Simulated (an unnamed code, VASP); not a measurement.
## CdBr2: VASP beside the unnamed code

One calculation is typed for both programs; each brings its own data sets. How far apart do they land? The cell is taken from a series of runs on this material, whose earlier steps may have relaxed, scaled, displaced or heated it; both programs get it as it stands.

Program: the unnamed code. Level of theory: plane waves, with VASP 6.6.1 beside it; HSE06. Results are calculated unless marked as measured.

## (1) Set-up

The cell holds 3 atoms: 2 Br and 1 Cd. Cell: a = 3.915 Å, b = 3.915 Å, c = 29.500 Å, α = 90.0°, β = 90.0°, γ = 120.0°. It derives from CdBr2. Vacuum lies along c.

## (2) VASP: single point, HSE06

With cell and atoms fixed, the geometry can't cause a difference; cores, projectors, grids and the points listed under the comparison can.

Lines of VASP's logs that name or quote its potential files are left out.

The run reads the wave functions of an earlier VASP run, which isn't shown here.

Contents of INCAR:

```
SYSTEM = CdBr2
PREC = Accurate
ENCUT = 400
EDIFF = 1E-06
NELM = 100
ISMEAR = 0
SIGMA = 0.01
LREAL = .FALSE.
ALGO = Normal
LHFCALC = .TRUE.
AEXX = 0.25
GGA = PE
HFSCREEN = 0.208
LASPH = .TRUE.
NBANDS = 19
PRECFOCK = Fast
LORBIT = 11
LWAVE = .FALSE.
LCHARG = .FALSE.
NCORE = 8
ISIF = 2
LDIPOL = .TRUE.
IDIPOL = 3
DIPOL = 0.5 0.5 0.5
LVHAR = .TRUE.
```

Contents of POSCAR:

```
CdBr2
1.0
    3.9154684007      0.0000000000      0.0000000000
   -1.9577342004      3.3908951027      0.0000000000
    0.0000000000      0.0000000000     29.5000000000
Br Cd
2 1
Direct
    0.0000000000      0.0000000000      0.4466052060
    0.6666666667      0.3333333333      0.5533947940
    0.3333333333      0.6666666667      0.5000000000
```

Contents of KPOINTS:

```
Automatic mesh
0
Gamma
3 3 1
0 0 0
```

PAW data sets: Br and Cd (PBE family, release 64).

On the command line:

```bash
$ mpirun -np 8 vasp_std
```

Numbers of over 12 decimals in the logs are rounded to 6 here.

The log of the run:

```text
[banner, memory and clock lines left out]
running    8 mpi-ranks, on    1 nodes
 distrk:  each k-point on    8 cores,    1 groups
 distr:  one band on    8 cores,    1 groups

 POSCAR found type information on POSCAR BrCd
 POSCAR found :  2 types and       3 ions
|                                                                             |
|           W    W    AA    RRRRR   N    N  II  N    N   GGGG   !!!           |
|           W    W   A  A   R    R  NN   N  II  NN   N  G    G  !!!           |
|           W    W  A    A  R    R  N N  N  II  N N  N  G       !!!           |
|           W WW W  AAAAAA  RRRRR   N  N N  II  N  N N  G  GGG   !            |
|           WW  WW  A    A  R   R   N   NN  II  N   NN  G    G                |
|           W    W  A    A  R    R  N    N  II  N    N   GGGG   !!!           |
|                                                                             |
|     For optimal performance we recommend to set                             |
|       NCORE = 2 up to number-of-cores-per-socket                            |
|     NCORE specifies how many cores store one orbital (NPAR=cpu/NCORE).      |
|     This setting can greatly improve the performance of VASP for DFT.       |
|     The default, NCORE=1 might be grossly inefficient on modern             |
|     multi-core architectures or massively parallel machines. Do your        |
|     Unfortunately you need to use the default for GW and RPA                |
|     calculations (for HF NCORE is supported but not extensively tested      |
|     yet).                                                                   |
|                                                                             |

 LDA part: xc-table for (Slater+PW92), standard interpolation
 found WAVECAR, reading the header
 POSCAR, INCAR and KPOINTS ok, starting setup
 FFT: planning ... GRIDC
 FFT: planning ... GRID_SOFT
 FFT: planning ... GRID
 reading WAVECAR
 the WAVECAR file was read successfully
 initial charge from wavefunction
 entering main loop
       N       E                     dE             d eps       ncg     rms          rms(c)
DAV:   1    -0.836810564529E+01   -0.83681E+01   -0.50228E-01   123   0.555E+00    0.150E+00
DAV:   2    -0.837384116912E+01   -0.57355E-02   -0.37999E-02   134   0.189E+00    0.902E-01
DAV:   3    -0.837198640916E+01    0.18548E-02   -0.35760E-03   128   0.538E-01    0.529E-01
DAV:   4    -0.837163006280E+01    0.35635E-03   -0.85583E-04   134   0.219E-01    0.323E-01
DAV:   5    -0.837156260617E+01    0.67457E-04   -0.13969E-04   134   0.869E-02    0.195E-01
DAV:   6    -0.837153990823E+01    0.22698E-04   -0.18599E-05   120   0.372E-02    0.116E-01
DAV:   7    -0.837153257117E+01    0.73371E-05   -0.63327E-06   126   0.199E-02    0.691E-02
DAV:   8    -0.837153092255E+01    0.16486E-05   -0.21221E-06   134   0.113E-02    0.412E-02
DAV:   9    -0.837153093983E+01   -0.17280E-07   -0.65600E-07   102   0.656E-03
   1 F= -.83715309E+01 E0= -.83715309E+01  d E =-.120890E-12
```

Parts of OUTCAR (step 2):

```text
ion  position               nearest neighbor table
   1  0.000  0.000  0.447-   3 2.76   3 2.76   3 2.76
   2  0.667  0.333  0.553-   3 2.76   3 2.76   3 2.76
   3  0.333  0.667  0.500-   2 2.76   2 2.76   1 2.76   1 2.76   1 2.76   2 2.76

  LATTYP: Found a hexagonal cell.
 ALAT       =     3.9154684007
 C/A-ratio  =     7.5342199147

 Subroutine GETGRP returns: Found 12 space group operations
 (whereof  6 operations were pure point group operations)

The static configuration has the point symmetry C_3v.
 The point group associated with its full space group is D_3d.

 Found      3 irreducible k-points:

   k-points           NKPTS =      3   k-points in BZ     NKDIM =      9   number of bands    NBANDS=     19

   dimension x,y,z NGX =    28 NGY =   28 NGZ =  192
   dimension x,y,z NGXF=    56 NGYF=   56 NGZF=  384

   ENCUT  =  400.0 eV  29.40 Ry    5.42 a.u.   6.39  6.39 48.11*2*pi/ulx,y,z

   NELECT =      26.0000    total number of electrons

 k-points in reciprocal lattice and weights: Automatic mesh
   0.00000000  0.00000000  0.00000000       0.111
   0.33333333 -0.00000000  0.00000000       0.667
   0.33333333  0.33333333  0.00000000       0.222

  exchange ACFDT corr.  =         0.00000000  see jH, gK, PRB 81, 115126

 dipolmoment           0.000000      0.000000      0.000000 electrons x Angstroem

 average (electrostatic) potential at core
       1 -66.0749       2 -66.0750       3 -39.2542

 E-fermi :  -6.3372

 k-point     1 :       0.0000    0.0000    0.0000
  band No.  band energies     occupation
    ...
      9      -7.3199      2.00000
     10      -6.8316      2.00000
     11      -6.8316      2.00000
     12      -6.3852      2.00000
     13      -6.3852      2.00000
     14      -1.7202      0.00000
     15       0.2068      0.00000
     16       1.3770      0.00000
     17       1.4520      0.00000
     18       1.7356      0.00000
    ...

 k-point     2 :       0.3333   -0.0000    0.0000
  band No.  band energies     occupation
    ...
      9      -8.9472      2.00000
     10      -7.9197      2.00000
     11      -7.6328      2.00000
     12      -6.8941      2.00000
     13      -6.5162      2.00000
     14      -0.8820      0.00000
     15       0.9625      0.00000
     16       2.4362      0.00000
     17       2.6554      0.00000
     18       3.0876      0.00000
    ...

 k-point     3 :       0.3333    0.3333    0.0000
  band No.  band energies     occupation
    ...
      9      -8.8588      2.00000
     10      -8.8588      2.00000
     11      -8.5260      2.00000
     12      -6.9429      2.00000
     13      -6.9429      2.00000
     14      -0.5640      0.00000
     15       2.2927      0.00000
     16       2.2927      0.00000
     17       4.2079      0.00000
     18       4.3344      0.00000
    ...

  Total        1.6744178      1.6744178      0.5037019     -0.0000000      0.0000000     -0.0000000
  in kB        6.8494281      6.8494281      2.0604595     -0.0000000      0.0000000     -0.0000000
  external PRESSURE =       5.2531052 kB  Pullay stress =       0.0000000 kB

  energy-cutoff  :      400.00
  volume of cell :      391.67
      direct lattice vectors                 reciprocal lattice vectors
     3.915468401  0.000000000  0.000000000     0.255397285  0.147453691  0.000000000
    -1.957734200  3.390895103  0.000000000     0.000000000  0.294907383  0.000000000
     0.000000000  0.000000000 29.500000000     0.000000000  0.000000000  0.033898305

 POSITION                                       TOTAL-FORCE (eV/Angst)
 -----------------------------------------------------------------------------------
      0.00000      0.00000     13.17485         0.000000      0.000000     -0.221605
      1.95773      1.13030     16.32515        -0.000000      0.000000      0.221605
     -0.00000      2.26060     14.75000         0.000000     -0.000000      0.000000
 -----------------------------------------------------------------------------------
    total drift:                               -0.000000     -0.000002     -0.000051

  FREE ENERGIE OF THE ION-ELECTRON SYSTEM (eV)
  ---------------------------------------------------
  free  energy   TOTEN  =        -8.3715309398 eV

  energy  without entropy=       -8.3715309398  energy(sigma->0) =       -8.37153094

 vacuum level on the upper side and lower side of the slab         1.524         1.524

 total charge
# of ion       s       p       d       tot
------------------------------------------
    1        1.608   3.293   0.013   4.914
    2        1.608   3.293   0.013   4.914
    3        0.324   0.246   9.642  10.211
--------------------------------------------------
tot          3.540   6.831   9.669  20.039
```

The k-mesh is coarse for exact exchange; levels may shift by about 0.1 eV on a finer one.

## (3) the unnamed code: single point, HSE06

The unnamed code runs on its default PAW (the set named soft_2) files.

The same cell, functional and mesh now go to the unnamed code, which takes its cutoff from its data sets.

Contents of input.yaml:

```yaml
crystal:
  lattice:
    - [3.9154684007, 0.0, 0.0]
    - [-1.9577342004, 3.3908951027, 0.0]
    - [0.0, 0.0, 29.5]
  atoms:
    - { symbol: Br, position: [0.0, 0.0, 0.446605206] }
    - { symbol: Cd, position: [0.3333333333, 0.6666666667, 0.5] }
    - { symbol: Br, position: [0.6666666667, 0.3333333333, 0.553394794] }
  periodic: [true, true, false]
kpoints:
  mp_grid: { grid: [3, 3, 1] }
  band_path:
    path: [[0.0, 0.0, 0.0], [0.5, 0.0, 0.0], [0.3333333333, 0.3333333333, 0.0]]
    npoints: 1
hamiltonian:
  xc: hse06
scf:
  occupations: { method: fixed }
  n_extra_bands: 5
output:
  eigenvalues: true
```

On the command line:

```bash
$ dft run input.yaml --threads 4 --pin off --max-ram 17510MiB --backend cpu --events-out ev --progress --plain --runs-dir out
```

The log of the run:

```text
scf.n_extra_bands = 5 over 17 filled bands (N_el = 34.0): the run solves 22 bands
exact exchange: scf.exx.singularity resolves to wigner_seitz, which cuts the screened interaction at the faces of the exchange supercell's Wigner-Seitz cell, so that each pair interacts once, at the shortest of its separations (the periodic images that this leaves out come, for a point-like exchange hole, to about 0.001 eV on a filled level). The cut falls within the interaction's reach, and what an exchange supercel [...]
Engine: dft, aarch64-unknown-linux-gnu
Pseudopotentials: kind: paw
Pseudopotential: Br, paw, valence charge 7, recommended cutoff 420 eV (normal), Br.paw
Pseudopotential: Cd, paw, valence charge 20, recommended cutoff 420 eV (normal), Cd.paw
Functional definition: HSE06
  parameter a = 0.25
  parameter omega = 0.11/bohr
  exchange = pbe_x - a*pbe_x_sr(omega) + a*exact_x_sr(omega)
  correlation = pbe_c
davidson cushion auto → on  (no smearing: the cushion is to keep the highest requested band from converging to the state above it; pin scf.eigensolver.cushion to override)
Crystal: 3 atoms, lattice volume = 391.670 Å³
Basis set: ecut = 420 eV, 7755 PW (Γ)
Bands: 22, of which v1, the nominal top of the filled ones, is band 17 counted from 1 (16 counted from 0)
Symmetry: 12 space group operations
Space group: P-3m1 (ITA 164), of the structure as read, at distance tolerance 7.3e-5 Å
k-points: 3 of 9
Non-local potential: Br, projectors of the file, l = 0: 2, l = 1: 2, l = 2: 2
Non-local potential: Cd, projectors of the file, l = 0: 3, l = 1: 2, l = 2: 2, l = 3: 1
PAW form: soft (Blöchl's): semilocal exchange-correlation on the pseudo side does not see the compensation charge
PAW frozen core: Br, regenerated for the run's functional, and the local potential with it (the file was generated under x = pbe(κ = 0.804, μ = 0.219515), c = pbe(β = 0.066725))
PAW frozen core: Cd, regenerated for the run's functional, and the local potential with it (the file was generated under x = pbe(κ = 0.804, μ = 0.219515), c = pbe(β = 0.066725))
PAW one-centre angular grid: Br, 110 points (default); XC on 64 Gauss nodes
PAW one-centre angular grid: Cd, 590 points (default); XC on 64 Gauss nodes
Initial density: superposition of atomic densities (neutral atoms: chi_scale 0, normalization atom), corrected by the library's trained network
Initial wavefunctions: pseudopotential atomic-orbital guess
Functional: x = pbe(κ = 0.804, μ = 0.219515), c = pbe(β = 0.066725), warm-up for x = pbe(κ = 0.804, μ = 0.219515) + 0.25 (exact − pbe) at short range (hse, ω = 0.207870 Å⁻¹), c = pbe(β = 0.066725); HSE06 as pw.x's `hse` composes it (authors' and Libxc's form: `xc: wpbeh`)
SCF iter   1: F=—  HF=-13823.295253 eV  |F-HF|=—  |Δ(HF+E_count)|=         —  Δρ=5.92e-4  dr2=1.22e-3  ethr=1.77e-3  ⟨swp⟩=3.3  Hψ=535  notcnv=0
preconditioner: auto → none  [insulator: Δε(μ)=3.412 eV  Ē_g=12.335 eV  n_scr=16 (ndim 8)  ℏωp=9.6 eV  f_vac=0.768]
SCF iter   2: F=-13823.295587 eV  HF=-13823.295534 eV  |F-HF|=5.35e-5  |Δ(HF+E_count)|=   2.81e-4  Δρ=2.53e-4  dr2=2.91e-4  ethr=3.60e-6  ⟨swp⟩=7.0  Hψ=239  notcnv=0  defer=1
SCF 1 stopped early in 2 iterations: F = -13823.295587 eV  dr2 = 2.91e-4
  greatest PAW one-centre occupation: 1.000 electrons in one spin orbital (limit 2), on the Cd atom at site 1 (counted from 0), in its partial waves of l = 0
Initial density: handed on by an earlier stage of this run
Initial wavefunctions: those handed on with the density
Functional: x = pbe(κ = 0.804, μ = 0.219515) + 0.25 (exact − pbe) at short range (hse, ω = 0.207870 Å⁻¹), c = pbe(β = 0.066725); HSE06 as pw.x's `hse` composes it (authors' and Libxc's form: `xc: wpbeh`)
Exchange kernel: α = 0.2500, screened, ω = 0.2079 Å⁻¹, Wigner–Seitz truncation, v(0) = 982.7299 eV·Å³, q-mesh 3×3×1, nearest image of the exchange supercell L = 11.75 Å, pair-density grid 18×18×128, without the augmentation charges, whose exchange is taken in its separable form by FFT convolution over the k-point mesh (sized by the pseudopotential files, 24×24×200 at the most)
Frozen-core exchange: fock
SCF iter   1: F=—  HF=-13830.986322 eV  |F-HF|=—  |Δ(HF+E_count)|=         —  Δρ=2.73e-3  dr2=2.14e-2  ethr=8.56e-6  ⟨swp⟩=11.3  Hψ=344  notcnv=0
preconditioner: auto → none  [insulator: Δε(μ)=4.650 eV  Ē_g=14.154 eV  n_scr=16 (ndim 8)  ℏωp=9.6 eV  f_vac=0.768]
SCF iter   2: F=—  HF=-13830.980785 eV  |F-HF|=—  |Δ(HF+E_count)|=   5.54e-3  Δρ=1.07e-3  dr2=3.27e-3  ethr=8.56e-6  ⟨swp⟩=4.3  Hψ=230  notcnv=0
SCF iter   3: F=—  HF=-13830.990087 eV  |F-HF|=—  |Δ(HF+E_count)|=   9.30e-3  Δρ=6.23e-4  dr2=1.45e-3  ethr=6.41e-6  ⟨swp⟩=5.3  Hψ=231  notcnv=0
iter 4 solved again at ethr=1.32e-7 eV; its pass at ethr=4.09e-6 eV (dr2=4.50e-5 eV) is discarded
SCF iter   4: F=—  HF=-13830.989714 eV  |F-HF|=—  |Δ(HF+E_count)|=   3.73e-4  Δρ=1.12e-4  dr2=5.75e-5  ethr=1.32e-7  ⟨swp⟩=4.7  Hψ=360  notcnv=0
eigensolver tolerance schedule: the retry pair's looser diagonalisation over-reported the residual by 0.10 of it (diagonalisation noise at 0.10 of the residual, at the tolerance the schedule requests for it); recorded, not acted on — ethr = c·dr2/N_el stays at c = 1.0e-1
SCF iter   5: F=—  HF=-13830.989850 eV  |F-HF|=—  |Δ(HF+E_count)|=   1.36e-4  Δρ=6.97e-5  dr2=2.73e-5  ethr=1.20e-7  ⟨swp⟩=5.0  Hψ=204  notcnv=0  defer=1
SCF iter   6: F=-13830.989843 eV  HF=-13830.989844 eV  |F-HF|=1.19e-7  |Δ(HF+E_count)|=   6.32e-6  Δρ=1.63e-5  dr2=1.51e-6  ethr=7.71e-8  ⟨swp⟩=4.3  Hψ=184  notcnv=0  defer=1
SCF 2 stopped early in 6 iterations: F = -13830.989843 eV  dr2 = 1.51e-6
  greatest PAW one-centre occupation: 1.001 electrons in one spin orbital (limit 2), on the Cd atom at site 1 (counted from 0), in its partial waves of l = 1
hybrid outer 1: dexx = +1.143e-2 eV, tail = 4.19e-5 eV
Exchange kernel: α = 0.2500, screened, ω = 0.2079 Å⁻¹, Wigner–Seitz truncation, v(0) = 982.7299 eV·Å³, q-mesh 3×3×1, nearest image of the exchange supercell L = 11.75 Å, pair-density grid 18×18×128, without the augmentation charges, whose exchange is taken in its separable form by FFT convolution over the k-point mesh (sized by the pseudopotential files, 24×24×200 at the most)
Frozen-core exchange: fock
SCF iter   1: F=—  HF=-13830.990329 eV  |F-HF|=—  |Δ(HF+E_count)|=         —  Δρ=2.48e-5  dr2=1.23e-6  ethr=6.16e-7  ⟨swp⟩=4.7  Hψ=170  notcnv=0
preconditioner: auto → none  [insulator: Δε(μ)=4.674 eV  Ē_g=14.125 eV  n_scr=16 (ndim 8)  ℏωp=9.6 eV  f_vac=0.770]
iter 2 solved again at ethr=3.21e-10 eV; its pass at ethr=3.51e-9 eV (dr2=1.09e-7 eV) is discarded
SCF iter   2: F=—  HF=-13830.990329 eV  |F-HF|=—  |Δ(HF+E_count)|=   5.90e-8  Δρ=8.03e-6  dr2=1.52e-7  ethr=3.21e-10  ⟨swp⟩=3.0  Hψ=386  notcnv=0  defer=2
SCF iter   3: F=-13830.990329 eV  HF=-13830.990329 eV  |F-HF|=1.73e-8  |Δ(HF+E_count)|=   1.22e-8  Δρ=2.42e-6  dr2=4.87e-8  ethr=3.21e-10  ⟨swp⟩=4.3  Hψ=210  notcnv=0
SCF 3 converged in 3 iterations: F = -13830.990329 eV  dr2 = 4.87e-8
hybrid outer 2: dexx = +4.175e-7 eV, tail = 1.27e-7 eV, Δε = 4.38e-3 eV (about 2.69e-4 eV left of the loop's levels)
NSCF: frozen V_eff on 3 k-points
hybrid SCF converged: 2 outer / 9 inner (+2 warm-up), last move |dexx| = 4.17e-7 eV, tail = 1.27e-7 eV
Stability not checked: this state was not tested for a lower state beside it, because the functional holds exact exchange (a hybrid, or Hartree-Fock), whose exchange loop this test does not read (fock_operator; see scf.lower_state_search)
Free energy (F): -13830.990329 eV
Frozen-core exchange: fock
Harris-Foulkes:  -13830.990329 eV  (|F-HF|=1.73e-8)
Internal energy: -13830.990329 eV  (E = F + TS)
E sigma→0 (E₀):  -13830.990329 eV
Fermi energy:    -7.903954 eV
--- Per-component energies (eV) ---
  E_band       = -1029.049744
  E_kinetic    = 772.631467
  E_local      = -52033.425392  (includes V_loc(G=0)·N_el)
  E_nonlocal   = 176.183051
  E_hartree    = 25564.849476
  E_xc         = -557.014541
  E_vxc        = -340.994793  (∫ρ·V_xc dr)
  E_exx        = -114.915602  (= α·E_x^exact, valence–valence)
  E_paw        = -8619.870077  (= ΣΔE_a)
  E_vpaw       = -503.302487  (= ΣTr[D̂ρ^β])
  E_aug_tail   = 0.000013  (compensation charges beyond the density's cutoff)
  E_ewald      = 20981.899717
  E_core_change = -1.328441  (= ΣΔE_core)
  E_smearing   = -0.000000  (= −TS)
  E_closure    = 0.000000  (closes the sum)
  Σ components = -13830.990329   (vs F -13830.990329, Δ=7.28e-12)
--- Band table (eV) ---
  k-point 0: bands = [... 13 lower, -8.3616, -8.3616, -7.9040, -7.9040, -3.2305, -1.3197, -0.2092, -0.1006, ... 1 higher]
  k-point 1: bands = [... 13 lower, -9.4465, -9.1585, -8.4187, -8.0371, -2.4010, -0.5666, 0.8782, 1.0907, ... 1 higher]
  k-point 2: bands = [... 13 lower, -10.3813, -10.0506, -8.4666, -8.4666, -2.0843, 0.7613, 0.7613, 2.6628, ... 1 higher]
  the weakly bound empty levels are not read free of the cell's end (exact_exchange)
```

Elapsed: 27 s, on 4 threads of Arm Neoverse V2, shared host; peak memory 0.99 GiB.

## (4) Differences

Known differences besides the potentials themselves: exact exchange at q = 0 is treated differently, which shows on coarse meshes; VASP keeps PBE cores, the unnamed code makes them for the functional; fixed occupations in the unnamed code, narrow Gaussian smearing in VASP; the unnamed code cuts the interaction across the vacuum, VASP repeats the sheet with a dipole correction (LDIPOL); the data sets hold 34 valence electrons in the unnamed code (on its default PAW (the set named soft_2) files) and 26 in VASP; the cutoff is 420 eV in the unnamed code and 400 eV in VASP; VASP takes a coarser grid for exact exchange (PRECFOCK = Fast). Total energies have different zeros and are not compared.

Both answers:

```tsv
quantity	unnamed code	VASP	difference
gap on the k mesh (eV)	4.673	4.665	+0.008
```

A gap on the mesh is an upper bound, since the band edges may lie between its points. Where the cell holds vacuum, a pressure given here is an average over it and none of the material.

## (5) Results

```yaml
difference_in_gap_on_the_k_mesh_single_point_hse06: 0.0085 eV
```

In words: The difference in gap on the k mesh is 0.0085 eV (single point, HSE06), within the 0.08 eV picked in this series as the mark of a large difference. The data sets hold unlike numbers of valence electrons (34 in the unnamed code and 26 in VASP), so part of the differences may come from the potentials. Such differences can come from data sets, numerical settings and the points named under the comparisons, not from the functional's error against experiment.

[Lines on the potential files, build, host, timing and source positions are cut from VASP's logs without a mark.]

[Logs are printed without paths, hosts, clocks, repeated set-up lines and the standing remarks that a program may print on its own settings, such as how far it seeks lower states.]

[Hosts, paths, dates, database ids (printed as entryN), source tags and the programs' standing remarks are cut or masked in the printed files.]

[VASP runs that did not converge can be left out without a line of their own.]
